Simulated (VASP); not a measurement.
The system is CaPb.

```
Pb Ca
1.0
     3.41785    0.00000    0.00000
     0.00000    3.41785    0.00000
     0.00000    0.00000    4.43447
Pb Ca
1 1
Cartesian
  1.7089 1.7089 2.2172
  0.0000 0.0000 0.0000
```

The cell comes from a database or a generator and needn't be the stable form of this composition.

The cell isn't the ideal one: volume scaled by 0.88.

- Program: VASP 6.6.1
- Task: relaxation of cell and atoms
- Functional: PW91
- Dispersion: D4
- Potentials or basis: VASP PAW PBE potentials, release 64 (Pb_d, Ca_sv)
- Cutoff: 600 eV
- k mesh: 8 × 8 × 6
- Occupations: methfessel-paxton, width 0.2 eV
- Spin: collinear spin, ferromagnetic start
- Starting moments: [0.5, 0.0] μB

At the start: pressure 5.8 GPa; volume 25.90 Å³/atom.

Task: Where does the relaxation end?

Result: Over 10 steps the energy falls by 54.0 meV/atom and the volume is 29.24 Å³/atom (+12.9 %); space group P4/mmm (No. 123, to 0.05 Å); moment 0.00 μB per cell.

Step by step:
```tsv
step	energy change (eV)	largest force (eV/Å)	pressure (GPa)	volume (Å³)
1	0.0000	0.0000	5.82	51.80
2	-0.0344	0.0000	4.62	52.85
3	-0.1049	0.0000	0.67	57.33
4	-0.1069	0.0000	0.11	58.16
5	-0.1071	0.0000	0.00	58.33
6	-0.1072	0.0000	-0.05	58.43
7	-0.1075	0.0000	-0.14	58.59
8	-0.1078	0.0000	-0.14	58.65
9	-0.1079	0.0000	-0.07	58.57
10	-0.1080	0.0000	-0.01	58.48
```

Final structure:
```
Pb Ca
1.0
     3.57241    0.00000    0.00000
     0.00000    3.57241    0.00000
     0.00000    0.00000    4.58251
Pb Ca
1 1
Direct
  0.50000 0.50000 0.50000
  0.00000 0.00000 0.00000
```

Caveat: the PAW data sets were made with another functional, which shifts forces and pressure a little; pairwise dispersion overbinds metals, which lowers pressure and volume.

Cost: the PW91+D4 cell relaxation behind this (2 atoms in its input) took 14 min of wall time on one MPI rank of Intel Xeon 6975P-C (Granite Rapids). The host was shared with other jobs.
